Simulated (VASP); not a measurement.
# LuSi2Rh2 (I4/mmm) in VASP: electric field gradients with PBEsol

Aim: the electric field gradients of LuSi2Rh2 with PBEsol.

All numbers are computed with VASP 6.6.1; they aren't measurements. Logs are shortened: lines on timing, memory, paths and dates and some standing lists are left out, and cuts for length are marked.

## Step 1: The cell of the first run

Symmetry: I4/mmm, No. 139, tetragonal system. The conventional cell has a = 4.005 Å, b = 4.005 Å, c = 9.851 Å, α = 90.00°, β = 90.00°, γ = 90.00°. Lu (site symmetry 4/mmm) has 10 Si at 3.07 to 3.74 Å and 8 Rh at 3.17 Å and 4 Lu at 4.01 Å within 4.1 Å. Within 3.1 Å of Si (site symmetry 4mm) lie 1 Si at 2.37 Å and 4 Rh at 2.38 Å and 4 Lu at 3.07 Å. Within 3.2 Å of Rh (site symmetry -4m2) lie 4 Si at 2.38 Å and 4 Rh at 2.83 Å and 4 Lu at 3.17 Å.

## Step 2: Electric field gradients, PBEsol

File INCAR:

```
SYSTEM = LuSi2Rh2
PREC     = Accurate       ! precision mode
ENCUT    = 460            ! plane-wave cutoff, eV
EDIFF    = 1E-8           ! SCF threshold, eV
ISMEAR   = -1             ! smearing method
SIGMA    = 0.08           ! smearing width, eV
LREAL    = .False.        ! projectors in reciprocal space
LASPH    = .True.         ! aspherical terms in the spheres
NELM     = 120            ! most SCF steps
ALGO     = Normal         ! electronic algorithm
ISIF     = 2              ! what is computed and relaxed
LWAVE    = .False.        ! write WAVECAR
LCHARG   = .False.        ! write CHGCAR
GGA      = PS             ! functional
LEFG     = .True.       
NBANDS   = 42             ! bands
GGA_COMPAT= .False.
```

File KPOINTS:

```
regular mesh
0
Gamma
  11 11 11
  0 0 0
```

File POSCAR:

```
LuSi2Rh2
1.0
   -2.0026521756      2.0026521756      4.9253497503
    2.0026521756     -2.0026521756      4.9253497503
    2.0026521756      2.0026521756     -4.9253497503
Lu Si Rh
1 2 2
Direct
    0.0000000000      0.0000000000      0.0000000000
    0.6203841600      0.6203841600      0.0000000000
    0.3796158400      0.3796158400      0.0000000000
    0.7500000000      0.2500000000      0.5000000000
    0.2500000000      0.7500000000      0.5000000000
```

Potentials or basis: VASP PAW PBE potentials, release 64 (Lu, Si, Rh_sv_GW).

The run is started by

```
$ cat potpaw_PBE.64/Lu/POTCAR potpaw_PBE.64/Si/POTCAR potpaw_PBE.64/Rh_sv_GW/POTCAR > POTCAR
$ mpirun -np 1 vasp_std > vasp.out
```

OUTCAR:

```text
SYSTEM = LuSi2Rh2
   PREC = Accurate
   ENCUT = 460
   EDIFF = 1E-8
   ISMEAR = -1
   LREAL = .False.
   LASPH = .True.
   NELM = 120
   ISIF = 2
   GGA = PS

 ion  position               nearest neighbor table
   1  0.000  0.000  0.000-   2 3.07   2 3.07   2 3.07   3 3.07   2 3.07   3 3.07   3 3.07   3 3.07
                             5 3.17   5 3.17   4 3.17   4 3.17   4 3.17   5 3.17   5 3.17   4 3.17
   2  0.620  0.620  0.000-   3 2.37   4 2.38   5 2.38   4 2.38   5 2.38   1 3.07   1 3.07   1 3.07
                             1 3.07
   3  0.380  0.380  0.000-   2 2.37   4 2.38   5 2.38   5 2.38   4 2.38   1 3.07   1 3.07   1 3.07
                             1 3.07
   4  0.750  0.250  0.500-   3 2.38   2 2.38   3 2.38   2 2.38   1 3.17   1 3.17   1 3.17   1 3.17

   5  0.250  0.750  0.500-   3 2.38   2 2.38   3 2.38   2 2.38   1 3.17   1 3.17   1 3.17   1 3.17

  LATTYP: Found a body centered tetragonal cell.
 ALAT       =     4.0053043512
 C/A-ratio  =     2.4594134769

  Lattice vectors:

 A1 = (  -2.0026521756,   2.0026521756,   4.9253497503)
 A2 = (   2.0026521756,  -2.0026521756,   4.9253497503)
 A3 = (   2.0026521756,   2.0026521756,  -4.9253497503)

Analysis of symmetry for initial positions (statically):
=====================================================================
 Subroutine PRICEL returns:
 Original cell was already a primitive cell.

 Routine SETGRP: Setting up the symmetry group for a
 body centered tetragonal supercell.

 Subroutine GETGRP returns: Found 16 space group operations
 (whereof 16 operations were pure point group operations)
 out of a pool of 16 trial point group operations.

The static configuration has the point symmetry D_4h.

Analysis of symmetry for dynamics (positions and initial velocities):
=====================================================================
 Subroutine PRICEL returns:
 Original cell was already a primitive cell.

 Routine SETGRP: Setting up the symmetry group for a
 body centered tetragonal supercell.

 Subroutine GETGRP returns: Found 16 space group operations
 (whereof 16 operations were pure point group operations)
 out of a pool of 16 trial point group operations.

The dynamic configuration has the point symmetry D_4h.

 Subroutine INISYM returns: Found 16 space group operations
 (whereof 16 operations are pure point group operations),
 and found     1 'primitive' translations

----------------------------------------------------------------------------------------

                                     Primitive cell

  volume of cell :      79.0147

  direct lattice vectors                    reciprocal lattice vectors
    -2.002652176  2.002652176  4.925349750     0.000000000  0.249668917  0.101515633
     2.002652176 -2.002652176  4.925349750     0.249668917  0.000000000  0.101515633
     2.002652176  2.002652176 -4.925349750     0.249668917  0.249668917  0.000000000

  length of vectors
     5.681575630  5.681575630  5.681575630     0.269518074  0.269518074  0.353085169

  position of ions in fractional coordinates (direct lattice)
     0.000000000  0.000000000  0.000000000
     0.620384160  0.620384160  0.000000000
     0.379615840  0.379615840  0.000000000
     0.750000000  0.250000000  0.500000000
     0.250000000  0.750000000  0.500000000

  ion indices of the primitive-cell ions
   primitive index   ion index
                 1           1
                 2           2
                 3           3
                 4           4
                 5           5

----------------------------------------------------------------------------------------

 KPOINTS: regular mesh

Automatic generation of k-mesh.
 Grid dimensions read from file:
 generate k-points for:   11   11   11

 Generating k-lattice:

[... 46 lines left out ...]
   dimension x,y,z NGX =    40 NGY =   40 NGZ =   40
   dimension x,y,z NGXF=    80 NGYF=   80 NGZF=   80
   ions per type =               1   2   2
   NGX,Y,Z   is equivalent  to a cutoff of  11.70, 11.70, 11.70 a.u.
   NGXF,Y,Z  is equivalent  to a cutoff of  23.41, 23.41, 23.41 a.u.
 SYSTEM =  LuSi2Rh2
   PREC   = accura    normal or accurate (medium, high low for compatibility)
   ISTART =      0    job   : 0-new  1-cont  2-samecut
   ICHARG =      2    charge: 1-file 2-atom 10-const
   ISPIN  =      1    spin polarized calculation?
   LNONCOLLINEAR =      F non collinear calculations
   LSORBIT =      F    spin-orbit coupling
   LASPH  =      T    aspherical Exc in radial PAW
   ENCUT  =  460.0 eV  33.81 Ry    5.81 a.u.   9.94  9.94  9.94*2*pi/ulx,y,z
   NELM   =    120;   NELMIN=  2; NELMDL= -5     # of ELM steps
   EDIFF  = 0.1E-07   stopping-criterion for ELM
   LREAL  =      F    real-space projection
   EDIFFG = 0.1E-06   stopping-criterion for IOM
   NSW    =      0    number of steps for IOM
   IBRION =     -1    ionic relax: 0-MD 1-quasi-New 2-CG
   NFREE  =      0    steps in history (QN), initial steepest desc. (CG)
   ISIF   =      2    stress and relaxation
   ISYM   =      2    0-nonsym 1-usesym 2-fastsym
   POTIM  = 0.5000    time-step for ionic-motion
   TEBEG  =    0.0;   TEEND  =   0.0 temperature during run
   PSTRESS=    0.0 pullay stress
   NELECT =      67.0000    total number of electrons
   NUPDOWN=      -1.0000    fix difference up-down
   EMIN   =  10.00;   EMAX   =-10.00  energy-range for DOS
   EFERMI =   0.00;   METHOD = LEGACY
   ISMEAR =    -1;   SIGMA  =   0.08  broadening in eV -4-tet -1-fermi 0-gaus
   EFERMI_NEDOS =   21; number of points for ismear=-14 and -15
   IALGO  =     38    algorithm
   IMIX   =      4    mixing-type and parameters
     AMIX     =   0.40;   BMIX     =  1.00
     AMIX_MAG =   1.60;   BMIX_MAG =  1.00
  volume/ion in A,a.u.               =      15.80       106.64
  Fermi-wavevector in a.u.,A,eV,Ry     =   1.549520  2.928167 32.667735  2.401011
  Thomas-Fermi vector in A             =   2.654315
   LORBIT       =      0    0 simple, 1 ext, 2 COOP (PROOUT), +10 PAW based schemes
   GGA     = PS    functional components
   LHFCALC =     F    Hartree Fock is set to
   AEXX    =    0.0000 exact exchange contribution
   IVDW    =     0    specifies the selected vdW correction
   LEPSILON=     F    determine dielectric tensor
   LRPA    =     F    only Hartree local field effects (RPA)
 non-spin polarized calculation
  energy-cutoff  :      460.00
  volume of cell :       79.01
 maximum number of plane-waves:      1788
   NGX = 19   NGY = 19   NGZ = 19

 number of electron      66.9999984 magnetization

 Free energy of the ion-electron system (eV)
  ---------------------------------------------------
  ext. energy  EPLUGINS =         0.00000000
  ---------------------------------------------------
  free energy    TOTEN  =       -36.68397374 eV

  energy without entropy =      -36.63984033  energy(sigma->0) =      -36.66190703

 E-fermi :   8.2572     XC(G=0): -12.4607

 val. band max:        8.2430728985   @ k =  -0.2727   0.2727   0.2727
 cond. band min:       8.2604136019   @ k =  -0.0909   0.2727   0.0909
 fundamental gap:      0.0173407034
 Fermi energy:         8.2572310136

 k-point     1 :       0.0000    0.0000    0.0000
  band No.  band energies     occupation
      1     -70.5150      2.00000
      2     -70.4744      2.00000
      3     -47.9154      2.00000
      4     -38.5910      2.00000
      5     -38.5910      2.00000
      6     -38.3931      2.00000
[... 1069 lines left out ...]
     41      14.1388      0.00000
     42      14.6940      0.00000

 [... further k-points ...]
[... 5 lines left out ...]
  --------------------------------------------------------------------------------------
  -------------------------------------------------------------------------------------
  Total       -1.5798867     -1.5798867     -1.2924274      0.0000000     -0.0000000      0.0000000
  in kB      -32.0352720    -32.0352720    -26.2064765      0.0000000     -0.0000000      0.0000000
  external PRESSURE =     -30.0923402 kB  Pullay stress =       0.0000000 kB

 VOLUME and BASIS-vectors are now :
 -----------------------------------------------------------------------------
  energy-cutoff  :      460.00
  volume of cell :       79.01
      direct lattice vectors                 reciprocal lattice vectors
    -2.002652176  2.002652176  4.925349750     0.000000000  0.249668917  0.101515633
     2.002652176 -2.002652176  4.925349750     0.249668917  0.000000000  0.101515633
     2.002652176  2.002652176 -4.925349750     0.249668917  0.249668917  0.000000000

 POSITION                                       TOTAL-FORCE (eV/Angst)
 -----------------------------------------------------------------------------------
      0.00000      0.00000      0.00000         0.000000      0.000000      0.000000
      0.00000      0.00000      6.11122        -0.000000     -0.000000      0.058238
      0.00000      0.00000      3.73948        -0.000000     -0.000000     -0.058238
     -0.00000      2.00265      2.46267         0.000000      0.000000      0.000000
      2.00265     -0.00000      2.46267         0.000000      0.000000      0.000000
 -----------------------------------------------------------------------------------
    total drift:                                0.000000     -0.000000     -0.000000

  FREE ENERGIE OF THE ION-ELECTRON SYSTEM (eV)
  ---------------------------------------------------
  free  energy   TOTEN  =       -36.6839737362 eV

  energy  without entropy=      -36.6398403264  energy(sigma->0) =      -36.66190703

 Electric field gradients (V/A^2)
---------------------------------------------------------------------
 ion       V_xx      V_yy      V_zz      V_xy      V_xz      V_yz
---------------------------------------------------------------------
   1      47.730    47.730   -95.460    -0.005    -0.003    -0.003
   2      -0.032    -0.032     0.065    -0.000    -0.000    -0.000
   3      -0.032    -0.032     0.065    -0.000    -0.000    -0.000
   4       0.188     0.188    -0.376    -0.002    -0.002    -0.002
   5       0.188     0.188    -0.376    -0.002    -0.002    -0.002
---------------------------------------------------------------------

 Electric field gradients after diagonalization (V/A^2)
 (convention: |V_zz| > |V_xx| > |V_yy|)
----------------------------------------------------------------------
 ion       V_xx      V_yy      V_zz     asymmetry (V_yy - V_xx)/ V_zz
----------------------------------------------------------------------
   1      47.735    47.725   -95.460       0.000
   2      -0.032    -0.032     0.065       0.001
   3      -0.032    -0.032     0.065       0.001
   4       0.190     0.186    -0.376       0.009
   5       0.190     0.186    -0.376       0.009
----------------------------------------------------------------------

           NMR quadrupolar parameters

 Cq : quadrupolar parameter    Cq=e*Q*V_zz/h
 eta: asymmetry parameters     (V_yy - V_xx)/ V_zz
 Q  : nuclear electric quadrupole moment in mb (millibarn)
----------------------------------------------------------------------
 ion       Cq(MHz)       eta       Q (mb)
----------------------------------------------------------------------
   1      -0.231       0.000       1.000
   2       0.000       0.001       1.000
   3       0.000       0.001       1.000
   4      -0.001       0.009       1.000
   5      -0.001       0.009       1.000
----------------------------------------------------------------------
```

Run time: 12 min. Hardware: 1 thread of Intel Xeon Platinum 8259CL at 2.50GHz (Skylake/Cascade Lake), shared host; peak memory 0.54 GiB.

What came out:

| Quantity | Value |
| --- | --- |
| Free energy | -36.6840 eV |
| Pressure | -3.0 GPa |
| Largest force | 0.058 eV/Å |
| Band gap on the k mesh | zero (an odd number of electrons rules out a gap without spin polarisation) |
| Largest electric field gradient by atom | Lu -95.5; Si +0.1; Rh -0.4 V/Å² |

Forces in eV/Å, atoms in the order of the input:
```
Lu   0.000  0.000  0.000
Si   0.000  0.000  0.058
Si   0.000  0.000 -0.058
Rh   0.000  0.000  0.000
Rh   0.000  0.000  0.000
```

Stress tensor (GPa, compression positive):
```
-3.20  0.00  0.00
 0.00 -3.20  0.00
 0.00  0.00 -2.62
```

Levels at points of the mesh, in eV from the Fermi level:
| k point | band 31 | band 32 | band 33 | band 34 | band 35 | band 36 | band 37 | band 38 |
| --- | --- | --- | --- | --- | --- | --- | --- | --- |
| (0.00, 0.00, 0.00) | -1.26 | -0.80 | -0.80 | -0.45 | 0.06 | 2.17 | 2.17 | 2.98 |

Electric field gradients, principal values (V/Å²):
```csv
atom,least,middle,greatest (by size)
1 Lu,47.725,47.735,-95.460
2 Si,-0.032,-0.032,0.065
3 Si,-0.032,-0.032,0.065
4 Rh,0.186,0.190,-0.376
5 Rh,0.186,0.190,-0.376
```

Caveat: the cell stands under tension; without QUAD_EFG the Cq values of the log hold for a quadrupole moment of 1 mb, not for the nuclei; the PAW data sets were made with another functional, which shifts forces and pressure a little; spin-orbit coupling is left out, which moves the levels of the heavy elements.
